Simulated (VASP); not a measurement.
# Settings for SnO₂: relaxation of the atoms

SnO₂, sheet, 3 atoms in the cell. PBE; PAW potentials O, Sn_d (PBE set). VASP 6.6.1.

Wanted: energy within 10 meV/atom; shortest distances from each atom, periodic images included within 0.02 Å.

What the run is for: geometry; Accuracy asked: screening.

Caution: the series after EDIFF ran at its loose choice, so their scatter is partly unfinished convergence.

POSCAR:
```
SnO2
1.0
    3.2341861505      0.0000000000      0.0000000000
    1.6170930752      2.8008873668      0.0000000000
    0.0000000000      0.0000000000     18.0307466749
O Sn
2 1
Direct
   -0.0077420000     -0.0059830000      0.4440890000
    0.6567080000      0.6769980000      0.5563570000
    0.3172950000      0.3323640000      0.4996480000
```

The series start from Plane-wave cutoff (eV): 520; k-point mesh: 5 × 5 × 1; Ionic threshold (EDIFFG): -0.01; Electronic threshold (eV): 1e-6; Relaxation algorithm: IBRION=2; Electronic steps between moves: NELMIN=4 ALGO=Normal. Each series keeps the choices made before it, and each single choice may use up half of a tolerance.

## Plane-wave cutoff (eV)

| Plane-wave cutoff (eV) | Energy less reference (meV/atom) | Shortest distances from each atom, periodic images included, largest deviation (Å) | SCF iterations |
|---|---|---|---|
| 360 | -15 | 0.005 | 72 |
| 400 | -9 | 0.000 | 68 |
| 460 | 2 | 0.000 | 68 |
| 520 | 4 | 0.001 | 69 |
| 640 | 2 | 0.000 | 71 |
| 800 (reference) | 0 | 0.000 | 71 |

Chosen: 460, the loosest value from which every tighter one stays within half of the tolerance.

## k-point mesh

| k-point mesh | Energy less reference (meV/atom) | Shortest distances from each atom, periodic images included, largest deviation (Å) | SCF iterations |
|---|---|---|---|
| 3 × 3 × 1 | 27 | 0.006 | 70 |
| 4 × 4 × 1 | 4 | 0.001 | 68 |
| 5 × 5 × 1 | 1 | 0.000 | 68 |
| 6 × 6 × 1 | 0 | 0.000 | 68 |
| 8 × 8 × 1 (reference) | 0 | 0.000 | 68 |

Chosen: 4 × 4 × 1.

## Ionic threshold (EDIFFG)

| Ionic threshold (EDIFFG) | Energy less reference (meV/atom) | Shortest distances from each atom, periodic images included, largest deviation (Å) | SCF iterations | Time (s) |
|---|---|---|---|---|
| -0.1 | 0 | 0.007 | 59 | 99 |
| -0.05 | 0 | 0.002 | 64 | 113 |
| -0.02 | 0 | 0.002 | 64 | 135 |
| -0.01 | 0 | 0.000 | 68 | 140 |
| -0.005 | 0 | 0.000 | 84 | 154 |
| -0.002 (reference) | 0 | 0.000 | 100 | 171 |

Chosen: -0.1.

## Electronic threshold (eV)

| Electronic threshold (eV) | Energy less reference (meV/atom) | Shortest distances from each atom, periodic images included, largest deviation (Å) | SCF iterations |
|---|---|---|---|
| 0.0001 | 0 | 0.000 | 32 |
| 1e-5 | 0 | 0.000 | 46 |
| 1e-6 | 0 | 0.000 | 59 |
| 1e-7 (reference) | 0 | 0.000 | 72 |

Chosen: 0.0001.

## Relaxation algorithm

| Relaxation algorithm | Energy less reference (meV/atom) | Shortest distances from each atom, periodic images included, largest deviation (Å) | SCF iterations |
|---|---|---|---|
| IBRION=2 | 0 | 0.000 | 32 |
| IBRION=2 POTIM=0.2 | 0 | 0.005 | 32 |
| IBRION=2 POTIM=0.8 | 0 | 0.001 | 34 |
| IBRION=1 | 0 | 0.005 | 24 |
| IBRION=1 POTIM=0.2 | 0 | 0.005 | 27 |
| IBRION=1 POTIM=0.3 NFREE=6 | 0 | 0.004 | 27 |
| IBRION=3 POTIM=0.2 SMASS=0.4 | 0 | 0.006 | 39 |
| IBRION=3 POTIM=0.3 | 0 | 0.003 | 26 |

Chosen: IBRION=2.

## Electronic steps between moves

| Electronic steps between moves | Energy less reference (meV/atom) | Shortest distances from each atom, periodic images included, largest deviation (Å) | SCF iterations | Time (s) |
|---|---|---|---|---|
| NELMIN=4 ALGO=Normal | 0 | 0.000 | 32 | 52 |
| ALGO=Normal | 0 | 0.002 | 26 | 45 |
| NELMIN=4 MAXMIX=40 ALGO=Normal | 0 | 0.001 | 34 | 59 |
| NELMIN=4 ALGO=Fast | 0 | 0.002 | 34 | 57 |
| NELMIN=4 MAXMIX=40 ALGO=Fast | 0 | 0.002 | 35 | 58 |

Chosen: NELMIN=4 ALGO=Normal.

## All choices together

| Input | Energy less reference (meV/atom) | Shortest distances from each atom, periodic images included, largest deviation (Å) |
|---|---|---|
| the program's defaults (naive) | -8 | 0.006 |
| chosen settings | 6 | 0.007 |
| reference settings throughout | 0 | 0.000 |

The tolerance is met.

## The input

INCAR:
```
SYSTEM = SnO2
GGA = PE
LDIPOL = .TRUE.
IDIPOL = 3
DIPOL = 0.5 0.5 0.500
ISMEAR = 0
SIGMA = 0.03
LWAVE = .FALSE.
LCHARG = .FALSE.
ISIF = 0
NSW = 120
PREC = Accurate
LASPH = .TRUE.
LREAL = .FALSE.
ALGO = Normal
EDIFF = 1E-4
NELM = 120
GGA_COMPAT = .FALSE.
IBRION = 2
EDIFFG = -0.1
NELMIN = 4
ENCUT = 460
EFERMI = MIDGAP
NELMDL = -8
```

KPOINTS:
```
Automatic mesh
0
Gamma
  4 4 1
  0 0 0
```

Commands:
```
cat potpaw_PBE.64/O/POTCAR potpaw_PBE.64/Sn_d/POTCAR > POTCAR
mpirun -np 1 vasp_std > vasp.out
```

The naive input happens to agree within the tolerance here, in 28 s.

The chosen input took VASP 6.6.1 52 s on 1 core (Intel Xeon Platinum 8259CL @ 2.50GHz (Skylake/Cascade Lake)), a shared host.

## An input that fails: force threshold below the noise of the forces (with PREC = Low)

It ends without the result that was asked for.

Changes against the starting input:
```
- NSW = 120
- PREC = Accurate
- EDIFF = 1e-06
- NELM = 120
- EDIFFG = -0.01
- NELMIN = 4
+ NSW = 30
+ PREC = Low
+ EDIFF = 0.001
+ NELM = 69
+ EDIFFG = -0.0001
```
